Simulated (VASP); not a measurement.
# GaIr (Pm-3m) in VASP: a series of runs

Runs on GaIr. Level: PBE. Tasks: density of states, electric field gradients.

Everything below comes from runs of VASP 6.6.1. Logs are shortened: lines on timing, memory, paths and dates and some standing lists are left out, and cuts for length are marked.

## (1) The structure

Symmetry: Pm-3m, No. 221, cubic system. The conventional cell has a = 3.004 Å, b = 3.004 Å, c = 3.004 Å, α = 90.00°, β = 90.00°, γ = 90.00°. Ga (site symmetry m-3m) is surrounded by 8 Ir at 2.60 Å. Ir (site symmetry m-3m) is surrounded by 8 Ga at 2.60 Å.

## (2) Density of states, PBE

The input, POSCAR:

```
GaIr
1.0
    3.0040000000      0.0000000000      0.0000000000
    0.0000000000      3.0040000000      0.0000000000
    0.0000000000      0.0000000000      3.0040000000
Ga Ir
1 1
Direct
    0.0000000000      0.0000000000      0.0000000000
    0.5000000000      0.5000000000      0.5000000000
```

The input, INCAR.step1:

```
  ALGO = Normal
  EDIFF = 1E-6
  ENCUT = 520
  GGA = PE
  ISIF = 2
  ISMEAR = -1
  LASPH = T
  LCHARG = T
  LMAXMIX = 4
  LREAL = F
  LWAVE = F
  NBANDS = 18
  NELM = 100
  PREC = Accurate
  SIGMA = 0.05
```

The input, KPOINTS.step1:

```
k-points
0
Gamma
  12 12 12
```

The input, INCAR.step2:

```
  ALGO = Normal
  EDIFF = 1E-6
  ENCUT = 520
  GGA = PE
  ICHARG = 11
  ISIF = 2
  ISMEAR = -5
  LASPH = T
  LCHARG = F
  LMAXMIX = 4
  LORBIT = 11
  LREAL = F
  LWAVE = F
  NEDOS = 1001
  NELM = 100
  PREC = Accurate
  SIGMA = 0.05
```

The input, KPOINTS.step2:

```
k-points
0
Gamma
  18 18 18
```

Potentials or basis: VASP PAW PBE potentials, release 64 (Ga_d, Ir).

Launch:

```bash
cat potpaw_PBE.64/Ga_d/POTCAR potpaw_PBE.64/Ir/POTCAR > POTCAR
cp INCAR.step1 INCAR
cp KPOINTS.step1 KPOINTS
mpirun -np 1 vasp_std > vasp.out
cp INCAR.step2 INCAR
cp KPOINTS.step2 KPOINTS
mpirun -np 1 vasp_std > vasp.out
```

OUTCAR:

```text
EDIFF = 1E-6
   ENCUT = 520
   GGA = PE
   ICHARG = 11
   ISIF = 2
   ISMEAR = -5
   LASPH = T
   LORBIT = 11
   LREAL = F
   NELM = 100
   PREC = Accurate

 ion  position               nearest neighbor table
   1  0.000  0.000  0.000-   2 2.60   2 2.60   2 2.60   2 2.60   2 2.60   2 2.60   2 2.60   2 2.60

   2  0.500  0.500  0.500-   1 2.60   1 2.60   1 2.60   1 2.60   1 2.60   1 2.60   1 2.60   1 2.60

  LATTYP: Found a simple cubic cell.
 ALAT       =     3.0040000000

  Lattice vectors:

 A1 = (   3.0040000000,   0.0000000000,   0.0000000000)
 A2 = (   0.0000000000,   3.0040000000,   0.0000000000)
 A3 = (   0.0000000000,   0.0000000000,   3.0040000000)

Analysis of symmetry for initial positions (statically):
=====================================================================
 Subroutine PRICEL returns:
 Original cell was already a primitive cell.

 Routine SETGRP: Setting up the symmetry group for a
 simple cubic supercell.

 Subroutine GETGRP returns: Found 48 space group operations
 (whereof 48 operations were pure point group operations)
 out of a pool of 48 trial point group operations.

The static configuration has the point symmetry O_h .

Analysis of symmetry for dynamics (positions and initial velocities):
=====================================================================
 Subroutine PRICEL returns:
 Original cell was already a primitive cell.

 Routine SETGRP: Setting up the symmetry group for a
 simple cubic supercell.

 Subroutine GETGRP returns: Found 48 space group operations
 (whereof 48 operations were pure point group operations)
 out of a pool of 48 trial point group operations.

The dynamic configuration has the point symmetry O_h .

 Subroutine INISYM returns: Found 48 space group operations
 (whereof 48 operations are pure point group operations),
 and found     1 'primitive' translations

----------------------------------------------------------------------------------------

                                     Primitive cell

  volume of cell :      27.1081

  direct lattice vectors                    reciprocal lattice vectors
     3.004000000  0.000000000  0.000000000     0.332889481  0.000000000  0.000000000
     0.000000000  3.004000000  0.000000000     0.000000000  0.332889481  0.000000000
     0.000000000  0.000000000  3.004000000     0.000000000  0.000000000  0.332889481

  length of vectors
     3.004000000  3.004000000  3.004000000     0.332889481  0.332889481  0.332889481

  position of ions in fractional coordinates (direct lattice)
     0.000000000  0.000000000  0.000000000
     0.500000000  0.500000000  0.500000000

  ion indices of the primitive-cell ions
   primitive index   ion index
                 1           1
                 2           2

----------------------------------------------------------------------------------------

 KPOINTS: k-points

Automatic generation of k-mesh.
 Grid dimensions read from file:
 generate k-points for:   18   18   18

 Generating k-lattice:

  Cartesian coordinates                     Fractional coordinates (reciprocal lattice)
     0.018493860  0.000000000  0.000000000     0.055555556  0.000000000  0.000000000
     0.000000000  0.018493860  0.000000000     0.000000000  0.055555556  0.000000000
     0.000000000  0.000000000  0.018493860     0.000000000  0.000000000  0.055555556

  Length of vectors
     0.018493860  0.018493860  0.018493860

  Shift w.r.t. Gamma in fractional coordinates (k-lattice)
     0.000000000  0.000000000  0.000000000

 TETIRR: Found   2900 inequivalent tetrahedra from    34992

 Subroutine IBZKPT returns following result:
 ===========================================

 Found    220 irreducible k-points:

 Following reciprocal coordinates:
            Coordinates               Weight
  0.000000  0.000000  0.000000      1.000000
  0.055556  0.000000  0.000000      6.000000
  0.111111  0.000000  0.000000      6.000000
  0.166667  0.000000  0.000000      6.000000
  0.222222  0.000000  0.000000      6.000000
  0.277778  0.000000  0.000000      6.000000
[... 16 lines left out ...]
  0.277778  0.111111  0.000000     24.000000
  0.333333  0.111111  0.000000     24.000000
 [... further k-points ...]
   k-points           NKPTS =    220   k-points in BZ     NKDIM =    220   number of bands    NBANDS=     15
   number of dos      NEDOS =   1001   number of ions     NIONS =      2
   total plane-waves  NPLWV =  13824
   dimension x,y,z NGX =    24 NGY =   24 NGZ =   24
   dimension x,y,z NGXF=    48 NGYF=   48 NGZF=   48
   ions per type =               1   1
   NGX,Y,Z   is equivalent  to a cutoff of  13.28, 13.28, 13.28 a.u.
   NGXF,Y,Z  is equivalent  to a cutoff of  26.56, 26.56, 26.56 a.u.
 SYSTEM =  unknown system
   PREC   = accura    normal or accurate (medium, high low for compatibility)
   ISTART =      0    job   : 0-new  1-cont  2-samecut
   ICHARG =     11    charge: 1-file 2-atom 10-const
   ISPIN  =      1    spin polarized calculation?
   LNONCOLLINEAR =      F non collinear calculations
   LSORBIT =      F    spin-orbit coupling
   LASPH  =      T    aspherical Exc in radial PAW
   ENCUT  =  520.0 eV  38.22 Ry    6.18 a.u.   5.59  5.59  5.59*2*pi/ulx,y,z
   NELM   =    100;   NELMIN=  2; NELMDL=  0     # of ELM steps
   EDIFF  = 0.1E-05   stopping-criterion for ELM
   LREAL  =      F    real-space projection
   EDIFFG = 0.1E-04   stopping-criterion for IOM
   NSW    =      0    number of steps for IOM
   IBRION =     -1    ionic relax: 0-MD 1-quasi-New 2-CG
   NFREE  =      0    steps in history (QN), initial steepest desc. (CG)
   ISIF   =      2    stress and relaxation
   ISYM   =      2    0-nonsym 1-usesym 2-fastsym
   POTIM  = 0.5000    time-step for ionic-motion
   TEBEG  =    0.0;   TEEND  =   0.0 temperature during run
   PSTRESS=    0.0 pullay stress
   NELECT =      22.0000    total number of electrons
   NUPDOWN=      -1.0000    fix difference up-down
   EMIN   =  10.00;   EMAX   =-10.00  energy-range for DOS
   EFERMI =   0.00;   METHOD = LEGACY
   ISMEAR =    -5;   SIGMA  =   0.05  broadening in eV -4-tet -1-fermi 0-gaus
   EFERMI_NEDOS =   21; number of points for ismear=-14 and -15
   IALGO  =     38    algorithm
   IMIX   =      4    mixing-type and parameters
     AMIX     =   0.40;   BMIX     =  1.00
     AMIX_MAG =   1.60;   BMIX_MAG =  1.00
  volume/ion in A,a.u.               =      13.55        91.47
  Fermi-wavevector in a.u.,A,eV,Ry     =   1.527035  2.885679 31.726574  2.331837
  Thomas-Fermi vector in A             =   2.634987
   LORBIT       =     11    0 simple, 1 ext, 2 COOP (PROOUT), +10 PAW based schemes
   GGA     = PE    functional components
   LHFCALC =     F    Hartree Fock is set to
   AEXX    =    0.0000 exact exchange contribution
   IVDW    =     0    specifies the selected vdW correction
   LEPSILON=     F    determine dielectric tensor
   LRPA    =     F    only Hartree local field effects (RPA)
 non-spin polarized calculation
 Fermi weights with tetrahedron method with Bloechl corrections
  energy-cutoff  :      520.00
  volume of cell :       27.11
 maximum number of plane-waves:       743
 NGX is ok and might be reduce to    24

 number of electron      22.0000007 magnetization

 Free energy of the ion-electron system (eV)
  ---------------------------------------------------
  ext. energy  EPLUGINS =         0.00000000
  ---------------------------------------------------
  free energy    TOTEN  =       -12.44175175 eV

  energy without entropy =      -12.44175175  energy(sigma->0) =      -12.44175175

 E-fermi :  10.2510     XC(G=0): -13.5221

 val. band max:       10.3077983621   @ k =   0.5000   0.3333   0.2778
 cond. band min:      10.2467120238   @ k =   0.5000   0.3889   0.0556
 fundamental gap:     -0.0610863383
 Fermi energy:        10.2509543809

 k-point     1 :       0.0000    0.0000    0.0000
  band No.  band energies     occupation
      1      -5.4754      2.00000
      2      -5.4754      2.00000
      3      -5.2093      2.00000
      4      -5.2093      2.00000
      5      -5.2093      2.00000
      6      -2.8496      2.00000
      7       4.9284      2.00000
      8       4.9284      2.00000
      9       8.7073      2.00000
     10       8.7073      2.00000
     11       8.7073      2.00000
     12      14.0467      0.00000
     13      14.0467      0.00000
     14      14.0467      0.00000
     15      19.6896      0.00000

 k-point     2 :       0.0556    0.0000    0.0000
  band No.  band energies     occupation
      1      -5.4733      2.00000
      2      -5.4677      2.00000
      3      -5.2108      2.00000
      4      -5.2108      2.00000
      5      -5.2083      2.00000
      6      -2.7871      2.00000
      7       4.9378      2.00000
      8       4.9463      2.00000
      9       8.6016      2.00000
     10       8.6016      2.00000
     11       8.7087      2.00000
     12      13.6812      0.00000
     13      14.2137      0.00000
     14      14.2137      0.00000
     15      19.9759      0.00000
[... 365 lines left out ...]
      3      -5.2608      2.00000
      4      -5.2462      2.00000
      5      -5.1982      2.00000
      6      -1.1065      2.00000
      7       4.6787      2.00000
      8       5.2319      2.00000
      9       6.9104      2.00000
     10       7.2585      2.00000
     11       8.5306      2.00000
     12      10.9083      0.00000
     13      15.4987      0.00000
     14      17.4582      0.00000
     15      20.3274      0.00000

 k-point    24 :       0.3333    0.1111    0.0000
  band No.  band energies     occupation
      1      -5.4055      2.00000
      2      -5.2758      2.00000
      3      -5.2723      2.00000
      4      -5.2544      2.00000
      5      -5.1965      2.00000
      6      -0.4894      2.00000
      7       4.1367      2.00000
      8       5.3013      2.00000
      9       6.7529      2.00000
     10       6.9814      2.00000
     11       8.5504      2.00000
     12      10.5436      0.00000
     13      16.2760      0.00000
     14      18.3839      0.00000
     15      19.8825      0.00000

 [... further k-points ...]

------------------------ aborting loop because EDIFF is reached ----------------------------------------

  FORCE on cell =-STRESS in cart. coord.  units (eV):
  Direction    XX          YY          ZZ          XY          YZ          ZX
  --------------------------------------------------------------------------------------
  -------------------------------------------------------------------------------------
  Total        2.3500150      2.3500150      2.3500150     -0.0000000     -0.0000000     -0.0000000
  in kB      138.8933449    138.8933449    138.8933449     -0.0000000     -0.0000000     -0.0000000
  external PRESSURE =     138.8933449 kB  Pullay stress =       0.0000000 kB

 VOLUME and BASIS-vectors are now :
 -----------------------------------------------------------------------------
  energy-cutoff  :      520.00
  volume of cell :       27.11
      direct lattice vectors                 reciprocal lattice vectors
     3.004000000  0.000000000  0.000000000     0.332889481  0.000000000  0.000000000
     0.000000000  3.004000000  0.000000000     0.000000000  0.332889481  0.000000000
     0.000000000  0.000000000  3.004000000     0.000000000  0.000000000  0.332889481

 POSITION                                       TOTAL-FORCE (eV/Angst)
 -----------------------------------------------------------------------------------
      0.00000      0.00000      0.00000         0.000000      0.000000      0.000000
      1.50200      1.50200      1.50200         0.000000      0.000000      0.000000
 -----------------------------------------------------------------------------------
    total drift:                                0.000000     -0.000000     -0.000000

  FREE ENERGIE OF THE ION-ELECTRON SYSTEM (eV)
  ---------------------------------------------------
  free  energy   TOTEN  =       -12.4417517546 eV

  energy  without entropy=      -12.4417517546  energy(sigma->0) =      -12.44175175

 total charge

# of ion       s       p       d       tot
------------------------------------------
    1        0.830   0.868  10.104  11.802
    2        0.593   0.613   7.263   8.469
--------------------------------------------------
tot          1.423   1.481  17.367  20.271
```

Run time: 45 s. Hardware: 1 thread of Intel Xeon Platinum 8559C (Emerald Rapids), shared host; peak memory 0.22 GiB.

Results:

```
Valence electrons inside the program's atomic spheres : Ga 11.80; Ir 8.47
```

Levels at points of the mesh, in eV from the Fermi level:
| k point | band 7 | band 8 | band 9 | band 10 | band 11 | band 12 | band 13 | band 14 | band 15 |
| --- | --- | --- | --- | --- | --- | --- | --- | --- | --- |
| (0.00, 0.00, 0.00) | -5.32 | -5.32 | -1.54 | -1.54 | -1.54 | 3.80 | 3.80 | 3.80 | 9.44 |
| (0.50, 0.00, 0.00) | -8.44 | -4.98 | -3.76 | -3.76 | -1.50 | 0.22 | 8.68 | 11.03 | 11.10 |
| (0.50, 0.50, 0.00) | -5.04 | -3.56 | -3.56 | -2.74 | -2.74 | -0.23 | 2.87 | 3.54 | 8.38 |
| (0.50, 0.50, 0.50) | -6.87 | -6.87 | -1.69 | -0.12 | -0.12 | 3.43 | 3.43 | 3.43 | 6.39 |

States per cell in windows of 1 eV (zero at the Fermi level; states under -8 eV left out):
```
from (eV)  total  Ir2_d  Ga1_p  Ir2_p  Ir2_s  Ga1_s  Ga1_d
     -8.0   0.33   0.11   0.04   0.02   0.04   0.05   0.00
     -7.0   0.88   0.37   0.15   0.04   0.10   0.03   0.02
     -6.0   1.59   0.94   0.19   0.07   0.07   0.02   0.04
     -5.0   1.40   0.95   0.13   0.08   0.00   0.00   0.03
     -4.0   2.27   1.69   0.16   0.08   0.04   0.01   0.04
     -3.0   2.30   1.86   0.08   0.07   0.04   0.00   0.08
     -2.0   1.01   0.80   0.03   0.06   0.02   0.01   0.03
     -1.0   0.35   0.20   0.02   0.03   0.01   0.04   0.01
      0.0   1.22   0.80   0.11   0.06   0.08   0.07   0.01
      1.0   0.63   0.25   0.09   0.07   0.04   0.08   0.02
      2.0   0.58   0.18   0.09   0.07   0.04   0.12   0.02
      3.0   0.91   0.26   0.13   0.09   0.13   0.16   0.04
      4.0   0.70   0.16   0.14   0.10   0.08   0.08   0.04
      5.0   0.69   0.15   0.17   0.11   0.06   0.05   0.04
      6.0   0.63   0.13   0.18   0.08   0.06   0.03   0.04
      7.0   1.10   0.26   0.38   0.07   0.09   0.02   0.07
```

Caveat: tetrahedron occupations give inexact forces and stress in metals. The run has no spin-orbit coupling, so splittings on Ir are missing.

(Part 1 of 2 ends here.)
